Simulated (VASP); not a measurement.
# AlAs: NMR shieldings, part 2 of 2

Aim: NMR shielding tensors and field gradients of AlAs. The cell is of the zinc-blende type, one of the forms listed for this formula, which need not be the common one. The start is a cell from a database of measured crystal structures.

VASP 6.6.1, plane waves and PAW; the level of theory is named at each step.

So far. Step 2 (Ground state): The cell has a gap of 1.44 eV on this mesh. Spin-orbit coupling is left out, which can shift or reorder these edges.

### 3. Shielding tensors

This step: chemical shifts by linear response (GIPAW), LDA; plane waves and PAW (As, Al) (VASP 6.6.1).

LCHIMAG computes the induced currents by linear response. It needs tightly converged orbitals and a cutoff well above the default; LEFG adds the field gradients at no cost.

The input, INCAR:

```
SYSTEM = AlAs
PREC = Accurate
ENCUT = 340
EDIFF = 1E-09
NELM = 100
ISMEAR = 0
SIGMA = 0.01
LREAL = .FALSE.
ALGO = Normal
GGA = CA
NBANDS = 10
LWAVE = .FALSE.
LCHARG = .FALSE.
KPAR = 2
LCHIMAG = .TRUE.
LEFG = .TRUE.
DQ = 0.001
ICHIBARE = 1
LNMR_SYM_RED = .TRUE.
```

The input, POSCAR:

```
AlAs
1.0
    0.0000000000      2.8304000000      2.8304000000
    2.8304000000      0.0000000000      2.8304000000
    2.8304000000      2.8304000000      0.0000000000
As Al
1 1
Direct
    0.7500000000      0.7500000000      0.7500000000
    0.0000000000      0.0000000000      0.0000000000
```

The input, KPOINTS:

```
Automatic mesh
0
Gamma
12 12 12
0 0 0
```

PAW data sets: As and Al (LDA family, release 64).

Run with:

```sh
$ mpirun -np 2 vasp_std
```

The log of the run:

```text
[banner, memory and clock lines left out]
running    2 mpi-ranks, on    1 nodes
 distrk:  each k-point on    1 cores,    2 groups
 distr:  one band on    1 cores,    1 groups

 POSCAR found type information on POSCAR AsAl
 POSCAR found :  2 types and       2 ions
 LDA part: xc-table for (Slater(with rela. corr.)+CA(PZ))
 , standard interpolation
 POSCAR, INCAR and KPOINTS ok, starting setup
 FFT: planning ... GRIDC
 FFT: planning ... GRID_SOFT
 FFT: planning ... GRID
 WAVECAR not read
 entering main loop
       N       E                     dE             d eps       ncg     rms          rms(c)
DAV:   1     0.799746173052E+01    0.79975E+01   -0.23386E+03  1464   0.411E+02
DAV:   2    -0.101468959806E+02   -0.18144E+02   -0.17337E+02  1874   0.781E+01
DAV:   3    -0.108234849431E+02   -0.67659E+00   -0.67548E+00  1770   0.155E+01
DAV:   4    -0.108279063520E+02   -0.44214E-02   -0.44212E-02  1680   0.148E+00
DAV:   5    -0.108279559568E+02   -0.49605E-04   -0.49605E-04  1752   0.150E-01    0.338E+00
DAV:   6    -0.105727236275E+02    0.25523E+00   -0.42911E-01  1546   0.252E+00    0.190E+00
DAV:   7    -0.105167042554E+02    0.56019E-01   -0.18889E-01  1710   0.177E+00    0.669E-01
DAV:   8    -0.105130875692E+02    0.36167E-02   -0.13554E-02  1536   0.560E-01    0.931E-02
DAV:   9    -0.105130445010E+02    0.43068E-04   -0.76042E-04  1610   0.147E-01    0.431E-02
DAV:  10    -0.105130574191E+02   -0.12918E-04   -0.34261E-05  1594   0.318E-02    0.105E-02
DAV:  11    -0.105130586516E+02   -0.12325E-05   -0.24914E-06  1732   0.917E-03    0.592E-03
DAV:  12    -0.105130583280E+02    0.32363E-06   -0.14854E-06  1542   0.492E-03    0.132E-03
DAV:  13    -0.105130583305E+02   -0.25511E-08   -0.40587E-08  1656   0.131E-03    0.865E-04
DAV:  14    -0.105130583287E+02    0.18433E-08   -0.56921E-09  1572   0.338E-04    0.120E-04
DAV:  15    -0.105130583283E+02    0.37318E-09   -0.16369E-09   826   0.172E-04
ion   1
     0.0000000    -0.0000000     0.0000000     0.0000000     0.0000000     0.0000000
     0.0000490    -0.0000000     0.0000000     0.0000000     0.0000000     0.0000000
     0.0000675    -0.0000000     0.0000000     0.0000000     0.0000000     0.0000000
     0.0000929    -0.0000000     0.0000000     0.0000000     0.0000000     0.0000000
     0.0001280    -0.0000000     0.0000000     0.0000000     0.0000000     0.0000000

     0.0000000    -0.0000000     0.0000000     0.0000000     0.0000000     0.0000000
     0.0000490    -0.0000000     0.0000000     0.0000000     0.0000000     0.0000000
     0.0000675    -0.0000000     0.0000000     0.0000000     0.0000000     0.0000000
     0.0000929    -0.0000000     0.0000000     0.0000000     0.0000000     0.0000000
     0.0001280    -0.0000000     0.0000000     0.0000000     0.0000000     0.0000000

ion   2
     0.0000000     0.0000000     0.0000000    -0.0000000     0.0000000     0.0000000
     0.0000349     0.0000000     0.0000000    -0.0000000     0.0000000     0.0000000
     0.0000480     0.0000000     0.0000000    -0.0000000     0.0000000     0.0000000
     0.0000661     0.0000000     0.0000000    -0.0000000     0.0000000     0.0000000
     0.0000910     0.0000000     0.0000000    -0.0000000     0.0000000     0.0000000

     0.0000000     0.0000000     0.0000000    -0.0000000     0.0000000     0.0000000
     0.0000349     0.0000000     0.0000000    -0.0000000     0.0000000     0.0000000
     0.0000480     0.0000000     0.0000000    -0.0000000     0.0000000     0.0000000
     0.0000661     0.0000000     0.0000000    -0.0000000     0.0000000     0.0000000
     0.0000910     0.0000000     0.0000000    -0.0000000     0.0000000     0.0000000

   1 F= -.10513058E+02 E0= -.10513058E+02  d E =-.135395E-24
DAV:   1    -0.723765885300E+01   -0.72377E+01    0.00000E+00     0   0.000E+00
DAV:   2    -0.723765885300E+01    0.00000E+00    0.00000E+00     0   0.000E+00
BDIR= 1  IDIR= 2  IQ= -1
DAV:   1    -0.144702909066E+02   -0.14470E+02   -0.13580E-02  1596   0.349E-01
DAV:   2    -0.144703234778E+02   -0.32571E-04   -0.32571E-04  1602   0.993E-02
DAV:   3    -0.144703236124E+02   -0.13460E-06   -0.13462E-06  1980   0.913E-03
DAV:   4    -0.144703236133E+02   -0.94830E-09   -0.94508E-09  1644   0.573E-04
       N       E                     dE             d eps       ncg     rms
RMM:   1    -0.218108137133E+02   -0.21811E+02   -0.48274E+01  3238   0.206E+01
RMM:   2    -0.224745915192E+02   -0.66378E+00   -0.14120E+00  3356   0.343E+00
RMM:   3    -0.225073539169E+02   -0.32762E-01   -0.43048E-02  3355   0.553E-01
RMM:   4    -0.225091794749E+02   -0.18256E-02   -0.32534E-03  3418   0.119E-01
RMM:   5    -0.225093073268E+02   -0.12785E-03   -0.23476E-04  3420   0.285E-02
RMM:   6    -0.225093187948E+02   -0.11468E-04   -0.19390E-05  3432   0.705E-03
RMM:   7    -0.225093196997E+02   -0.90489E-06   -0.18444E-06  3429   0.186E-03
RMM:   8    -0.225093197959E+02   -0.96217E-07   -0.16114E-07  3224   0.487E-04
RMM:   9    -0.225093198037E+02   -0.77702E-08   -0.17019E-08  2830   0.143E-04
RMM:  10    -0.225093198046E+02   -0.90899E-09   -0.15600E-09  2619   0.563E-05
BDIR= 1  IDIR= 2  IQ=  0
DAV:   1    -0.144753148267E+02   -0.14475E+02   -0.97060E-11   804   0.685E-05
DAV:   2    -0.144753148266E+02    0.22002E-10   -0.99845E-12   792   0.221E-05
       N       E                     dE             d eps       ncg     rms
RMM:   1    -0.218551911961E+02   -0.21855E+02   -0.48642E+01  3235   0.206E+01
RMM:   2    -0.225271215880E+02   -0.67193E+00   -0.14252E+00  3347   0.344E+00
RMM:   3    -0.225604220722E+02   -0.33300E-01   -0.43343E-02  3310   0.553E-01
RMM:   4    -0.225622581766E+02   -0.18361E-02   -0.32690E-03  3352   0.119E-01
RMM:   5    -0.225623870946E+02   -0.12892E-03   -0.23411E-04  3332   0.282E-02
RMM:   6    -0.225623985313E+02   -0.11437E-04   -0.19255E-05  3349   0.691E-03
RMM:   7    -0.225623994378E+02   -0.90642E-06   -0.18368E-06  3317   0.183E-03
RMM:   8    -0.225623995335E+02   -0.95715E-07   -0.16096E-07  3061   0.477E-04
RMM:   9    -0.225623995412E+02   -0.77062E-08   -0.16828E-08  2680   0.140E-04
RMM:  10    -0.225623995421E+02   -0.89528E-09   -0.15359E-09  2482   0.554E-05
BDIR= 1  IDIR= 2  IQ=  1
DAV:   1    -0.144807130150E+02   -0.14481E+02   -0.13554E-02  1598   0.349E-01
DAV:   2    -0.144807456171E+02   -0.32602E-04   -0.32602E-04  1604   0.994E-02
DAV:   3    -0.144807457510E+02   -0.13386E-06   -0.13384E-06  1994   0.911E-03
DAV:   4    -0.144807457519E+02   -0.88485E-09   -0.90618E-09  1626   0.554E-04
       N       E                     dE             d eps       ncg     rms
RMM:   1    -0.219012897807E+02   -0.21901E+02   -0.49025E+01  3233   0.206E+01
RMM:   2    -0.225815448981E+02   -0.68026E+00   -0.14375E+00  3362   0.344E+00
[...]
DAV:   3    -0.144554581312E+02   -0.12896E-06   -0.12895E-06  1944   0.881E-03
DAV:   4    -0.144554581322E+02   -0.10256E-08   -0.99794E-09  1648   0.591E-04
       N       E                     dE             d eps       ncg     rms
RMM:   1    -0.356128326559E+02   -0.35613E+02   -0.10903E+02  3260   0.233E+01
RMM:   2    -0.373779740419E+02   -0.17651E+01   -0.29495E+00  3383   0.464E+00
RMM:   3    -0.374524073313E+02   -0.74433E-01   -0.89193E-02  3388   0.744E-01
RMM:   4    -0.374558656576E+02   -0.34583E-02   -0.62003E-03  3425   0.165E-01
RMM:   5    -0.374561416053E+02   -0.27595E-03   -0.44756E-04  3412   0.389E-02
RMM:   6    -0.374561646069E+02   -0.23002E-04   -0.41113E-05  3424   0.100E-02
RMM:   7    -0.374561668371E+02   -0.22302E-05   -0.38187E-06  3404   0.273E-03
RMM:   8    -0.374561670615E+02   -0.22436E-06   -0.40630E-07  3199   0.766E-04
RMM:   9    -0.374561670854E+02   -0.23957E-07   -0.40985E-08  2900   0.231E-04
RMM:  10    -0.374561670880E+02   -0.25802E-08   -0.47689E-09  2702   0.835E-05
RMM:  11    -0.374561670883E+02   -0.30021E-09   -0.50021E-10  2622   0.440E-05
BDIR= 3  IDIR= 1  IQ=  0
DAV:   1    -0.144753148266E+02   -0.14475E+02   -0.97178E-11   804   0.685E-05
DAV:   2    -0.144753148266E+02   -0.38032E-11   -0.10106E-11   792   0.221E-05
       N       E                     dE             d eps       ncg     rms
RMM:   1    -0.356405871056E+02   -0.35641E+02   -0.10905E+02  3261   0.233E+01
RMM:   2    -0.374006522062E+02   -0.17601E+01   -0.29310E+00  3357   0.463E+00
RMM:   3    -0.374738281015E+02   -0.73176E-01   -0.85710E-02  3337   0.740E-01
RMM:   4    -0.374774075541E+02   -0.35795E-02   -0.68494E-03  3374   0.167E-01
RMM:   5    -0.374776854632E+02   -0.27791E-03   -0.43097E-04  3360   0.385E-02
RMM:   6    -0.374777076278E+02   -0.22165E-04   -0.39986E-05  3365   0.990E-03
RMM:   7    -0.374777097875E+02   -0.21597E-05   -0.36683E-06  3346   0.269E-03
RMM:   8    -0.374777100020E+02   -0.21451E-06   -0.39401E-07  3134   0.754E-04
RMM:   9    -0.374777100251E+02   -0.23114E-07   -0.39056E-08  2799   0.226E-04
RMM:  10    -0.374777100276E+02   -0.24466E-08   -0.45968E-09  2590   0.820E-05
RMM:  11    -0.374777100278E+02   -0.28985E-09   -0.47499E-10  2493   0.434E-05
BDIR= 3  IDIR= 1  IQ=  1
DAV:   1    -0.144954269745E+02   -0.14495E+02   -0.12768E-02  1596   0.354E-01
DAV:   2    -0.144954613585E+02   -0.34384E-04   -0.34384E-04  1600   0.101E-01
DAV:   3    -0.144954614884E+02   -0.12991E-06   -0.12989E-06  1950   0.882E-03
DAV:   4    -0.144954614894E+02   -0.10278E-08   -0.10177E-08  1654   0.598E-04
DAV:   5    -0.144954614895E+02   -0.76543E-11   -0.18002E-10  1632   0.847E-05
       N       E                     dE             d eps       ncg     rms
RMM:   1    -0.356653592409E+02   -0.35665E+02   -0.10903E+02  3260   0.233E+01
RMM:   2    -0.374135893793E+02   -0.17482E+01   -0.28539E+00  3385   0.463E+00
RMM:   3    -0.374907555233E+02   -0.77166E-01   -0.89198E-02  3389   0.746E-01
RMM:   4    -0.374945260916E+02   -0.37706E-02   -0.72986E-03  3429   0.169E-01
RMM:   5    -0.374948310845E+02   -0.30499E-03   -0.46878E-04  3416   0.392E-02
RMM:   6    -0.374948553674E+02   -0.24283E-04   -0.44568E-05  3428   0.101E-02
RMM:   7    -0.374948577909E+02   -0.24235E-05   -0.40456E-06  3406   0.277E-03
RMM:   8    -0.374948580276E+02   -0.23669E-06   -0.44077E-07  3202   0.777E-04
RMM:   9    -0.374948580534E+02   -0.25761E-07   -0.42830E-08  2895   0.233E-04
RMM:  10    -0.374948580561E+02   -0.26782E-08   -0.50739E-09  2698   0.841E-05
RMM:  11    -0.374948580564E+02   -0.31633E-09   -0.51094E-10  2611   0.442E-05
BDIR= 3  IDIR= 2  IQ= -1
DAV:   1    -0.144702909066E+02   -0.14470E+02   -0.13580E-02  1596   0.349E-01
DAV:   2    -0.144703234778E+02   -0.32571E-04   -0.32571E-04  1602   0.993E-02
DAV:   3    -0.144703236124E+02   -0.13460E-06   -0.13462E-06  1980   0.913E-03
DAV:   4    -0.144703236133E+02   -0.94851E-09   -0.94508E-09  1644   0.573E-04
       N       E                     dE             d eps       ncg     rms
RMM:   1    -0.340123787273E+02   -0.34012E+02   -0.10324E+02  3242   0.232E+01
RMM:   2    -0.356363727518E+02   -0.16240E+01   -0.25521E+00  3350   0.453E+00
RMM:   3    -0.357053363696E+02   -0.68964E-01   -0.83354E-02  3336   0.729E-01
RMM:   4    -0.357089419052E+02   -0.36055E-02   -0.65740E-03  3393   0.165E-01
RMM:   5    -0.357092420540E+02   -0.30015E-03   -0.47972E-04  3380   0.396E-02
RMM:   6    -0.357092675862E+02   -0.25532E-04   -0.45939E-05  3404   0.103E-02
RMM:   7    -0.357092701629E+02   -0.25767E-05   -0.44779E-06  3382   0.288E-03
RMM:   8    -0.357092704265E+02   -0.26361E-06   -0.50254E-07  3196   0.819E-04
RMM:   9    -0.357092704546E+02   -0.28064E-07   -0.48865E-08  2871   0.242E-04
RMM:  10    -0.357092704575E+02   -0.29639E-08   -0.56847E-09  2647   0.867E-05
RMM:  11    -0.357092704579E+02   -0.34916E-09   -0.60900E-10  2569   0.450E-05
BDIR= 3  IDIR= 2  IQ=  0
DAV:   1    -0.144753148266E+02   -0.14475E+02   -0.97173E-11   804   0.685E-05
DAV:   2    -0.144753148266E+02   -0.19227E-10   -0.10014E-11   792   0.221E-05
       N       E                     dE             d eps       ncg     rms
RMM:   1    -0.338409377249E+02   -0.33841E+02   -0.10232E+02  3242   0.231E+01
RMM:   2    -0.354576413150E+02   -0.16167E+01   -0.26029E+00  3326   0.451E+00
RMM:   3    -0.355217674348E+02   -0.64126E-01   -0.79198E-02  3305   0.719E-01
RMM:   4    -0.355251612812E+02   -0.33938E-02   -0.60864E-03  3351   0.162E-01
RMM:   5    -0.355254327022E+02   -0.27142E-03   -0.43981E-04  3336   0.386E-02
RMM:   6    -0.355254560726E+02   -0.23370E-04   -0.41287E-05  3346   0.100E-02
RMM:   7    -0.355254583843E+02   -0.23117E-05   -0.41110E-06  3320   0.280E-03
RMM:   8    -0.355254586264E+02   -0.24206E-06   -0.45693E-07  3129   0.795E-04
RMM:   9    -0.355254586519E+02   -0.25467E-07   -0.45248E-08  2759   0.234E-04
RMM:  10    -0.355254586546E+02   -0.27396E-08   -0.52156E-09  2540   0.847E-05
RMM:  11    -0.355254586549E+02   -0.32346E-09   -0.57500E-10  2461   0.445E-05
BDIR= 3  IDIR= 2  IQ=  1
DAV:   1    -0.144807130150E+02   -0.14481E+02   -0.13554E-02  1598   0.349E-01
DAV:   2    -0.144807456171E+02   -0.32602E-04   -0.32602E-04  1604   0.994E-02
DAV:   3    -0.144807457510E+02   -0.13387E-06   -0.13384E-06  1994   0.911E-03
DAV:   4    -0.144807457518E+02   -0.87926E-09   -0.90617E-09  1626   0.554E-04
       N       E                     dE             d eps       ncg     rms
RMM:   1    -0.336688255048E+02   -0.33669E+02   -0.10137E+02  3240   0.231E+01
RMM:   2    -0.352719525622E+02   -0.16031E+01   -0.25979E+00  3349   0.450E+00
RMM:   3    -0.353364921970E+02   -0.64540E-01   -0.81973E-02  3348   0.719E-01
RMM:   4    -0.353397428305E+02   -0.32506E-02   -0.53967E-03  3395   0.159E-01
RMM:   5    -0.353400109636E+02   -0.26813E-03   -0.45663E-04  3377   0.389E-02
RMM:   6    -0.353400351614E+02   -0.24198E-04   -0.42350E-05  3405   0.101E-02
RMM:   7    -0.353400375416E+02   -0.23803E-05   -0.42672E-06  3387   0.283E-03
RMM:   8    -0.353400377939E+02   -0.25231E-06   -0.46972E-07  3195   0.806E-04
RMM:   9    -0.353400378203E+02   -0.26336E-07   -0.47229E-08  2875   0.239E-04
RMM:  10    -0.353400378231E+02   -0.28773E-08   -0.53876E-09  2659   0.861E-05
RMM:  11    -0.353400378235E+02   -0.33413E-09   -0.60035E-10  2587   0.449E-05
       N       E                     dE             d eps       ncg     rms
RLQ:   1    -0.118275554662E+00   -0.11828E+00   -0.19714E-01  1934   0.205E+00
RLQ:   2    -0.124501773800E+00   -0.62262E-02   -0.15845E-02  3177   0.422E-01
RLQ:   3    -0.124925855160E+00   -0.42408E-03   -0.84689E-04  3105   0.666E-02
RLQ:   4    -0.124949528581E+00   -0.23673E-04   -0.38933E-05  3147   0.111E-02
RLQ:   5    -0.124951205553E+00   -0.16770E-05   -0.40471E-06  3035   0.280E-03
RLQ:   6    -0.124951347763E+00   -0.14221E-06   -0.24574E-07  2751   0.630E-04
RLQ:   7    -0.124951359097E+00   -0.11334E-07   -0.24461E-08  2457   0.184E-04
RLQ:   8    -0.124951360298E+00   -0.12016E-08   -0.20606E-09  2292   0.636E-05
RLQ:   9    -0.124951360404E+00   -0.10556E-09   -0.22412E-10  2150   0.373E-05
```

The job ended after 2.4 min (2 MPI ranks of AMD EPYC 9R45, shared host; peak memory 0.39 GiB).

OUTCAR, selected parts (step 3):

```text
The static configuration has the point symmetry T_d .

 Found     72 irreducible k-points:

   k-points           NKPTS =     72   k-points in BZ     NKDIM =     72   number of bands    NBANDS=     10

   dimension x,y,z NGX =    24 NGY =   24 NGZ =   24
   dimension x,y,z NGXF=    48 NGYF=   48 NGZF=   48

   ENCUT  =  340.0 eV  24.99 Ry    5.00 a.u.   6.02  6.02  6.02*2*pi/ulx,y,z

   NELECT =       8.0000    total number of electrons

  Total       -0.2613722     -0.2613722     -0.2613722      0.0000000     -0.0000000     -0.0000000
  in kB       -9.2341425     -9.2341425     -9.2341425      0.0000000     -0.0000000     -0.0000000
  external PRESSURE =      -9.2341425 kB  Pullay stress =       0.0000000 kB

  energy-cutoff  :      340.00
  volume of cell :       45.35
      direct lattice vectors                 reciprocal lattice vectors
     0.000000000  2.830400000  2.830400000    -0.176653477  0.176653477  0.176653477
     2.830400000  0.000000000  2.830400000     0.176653477 -0.176653477  0.176653477
     2.830400000  2.830400000  0.000000000     0.176653477  0.176653477 -0.176653477

 POSITION                                       TOTAL-FORCE (eV/Angst)
 -----------------------------------------------------------------------------------
      4.24560      4.24560      4.24560        -0.000000     -0.000000     -0.000000
      0.00000      0.00000      0.00000         0.000000      0.000000      0.000000
 -----------------------------------------------------------------------------------
    total drift:                               -0.000000     -0.000000     -0.000000

 Electric field gradients after diagonalization (V/A^2)
 (convention: |V_zz| > |V_xx| > |V_yy|)
----------------------------------------------------------------------
 ion       V_xx      V_yy      V_zz     asymmetry (V_yy - V_xx)/ V_zz
----------------------------------------------------------------------
   1       0.000     0.000    -0.001       0.000
   2       0.000     0.000    -0.000       0.000
----------------------------------------------------------------------

  ORBITAL MAGNETIC SUSCEPTIBILITY, excluding core contribution
 -------------------------------------------------------------
  Approximate magnetic susceptibility, pGv (10^-6 cm^3/mole)
     1        -27.289350          0.000000          0.000000
     2          0.000000        -27.289350         -0.000000
     3         -0.000000          0.000000        -27.289350
 -------------------------------------------------------------
  Approximate magnetic susceptibility, vGv (10^-6 cm^3/mole)
     1        -23.637513         -0.000000         -0.000000
     2         -0.000000        -23.637513          0.000000
     3          0.000000          0.000000        -23.637513

  CSA tensor (J. Mason, Solid State Nucl. Magn. Reson. 2, 285 (1993))
  for chemical shielding  (including the isotropic core contribution)

  BDIR labels direction of applied magnetic field (i.e. B0)
  For BDIR==1, B0 along x-axis, etc.
  Induced field listed along cartesian directions for each BDIR
 ------------------------------------------------------------------------------------------
                 EXCLUDING G=0 CONTRIBUTION              INCLUDING G=0 CONTRIBUTION
 ------------------------------------------------------------------------------------------
  ion  BDIR            X           Y           Z                X           Y           Z
          (   iso_shield        span        skew ) (   iso_shield        span        skew )
 ------------------------------------------------------------------------------------------
    1     1    1465.5379      0.0000      0.0000        1477.1738      0.0000      0.0000
          2       0.0000   1465.5379     -0.0000           0.0000   1477.1738     -0.0000
          3      -0.0000     -0.0000   1465.5379          -0.0000     -0.0000   1477.1738
          (    1465.5379      0.0000      0.0000 ) (    1477.1738      0.0000      0.0000 )

    2     1     372.8198      0.0000      0.0000         384.4557      0.0000      0.0000
          2       0.0000    372.8198      0.0000           0.0000    384.4557      0.0000
          3       0.0000      0.0000    372.8198           0.0000      0.0000    384.4557
          (     372.8198      0.0000      0.0000 ) (     384.4557      0.0000      0.0000 )
 ------------------------------------------------------------------------------------------

[... 3 parts as in an earlier step ...]

[... 2 further parts left out ...]
```

This step gave:

```
Fermi energy                   : 3.849 eV
pressure                       : -0.9234 GPa
gap on the k-mesh              : 1.340 eV
least direct gap on the k-mesh : 1.883 eV
```

Valence and core; the G = 0 term is that of a spherical sample. NMR shielding, by row:

| atom | isotropic shielding (ppm) | span (ppm) | skew | isotropic shielding without the G = 0 term (ppm) |
| --- | --- | --- | --- | --- |
| As1 | 1477 | 0 | - | 1466 |
| Al2 | 384.5 | 0 | - | 372.8 |

Ordered as |Vzz| ≥ |Vxx| ≥ |Vyy|, the program's way. Electric field gradients, by row:

| atom | Vxx (V/Å²) | Vyy (V/Å²) | Vzz (V/Å²) | asymmetry |
| --- | --- | --- | --- | --- |
| As1 | 0 | 0 | -0.001 | - |
| Al2 | 0 | 0 | 0 | - |

### 4. Outcome

| Property | Result |
| --- | --- |
| As, isotropic shielding | 1477.2 ppm |
| Al, isotropic shielding | 384.5 ppm |

What this shows: At LDA the isotropic shieldings are As 1477.2 ppm; Al 384.5 ppm. In the first shielding run all tensors are isotropic to 0.5 ppm, as the cubic site symmetry asks. In the undistorted cell the field gradients vanish by symmetry; what its table shows is numerical noise. Shifts were not obtained, since a shift is the shielding of a reference compound, computed alike, less these values. The G = 0 term is the part set by the sample's shape, taken here for a sphere. No finer mesh was run, so convergence in it isn't shown. VASP's guide advises NLSPLINE for shieldings, which this input doesn't set; the effect wasn't tested. The cell is of the zinc-blende type, one of the forms listed for this formula, which need not be the common one.

[Lines on the potential files, build, host, timing and source positions are cut from VASP's logs without a mark.]

[Logs are printed without paths, hosts, clocks, repeated set-up lines and the standing remarks that a program may print on its own settings, such as how far it seeks lower states.]

[Hosts, paths, dates, database ids (printed as entryN), source tags and the programs' standing remarks are cut or masked in the printed files.]
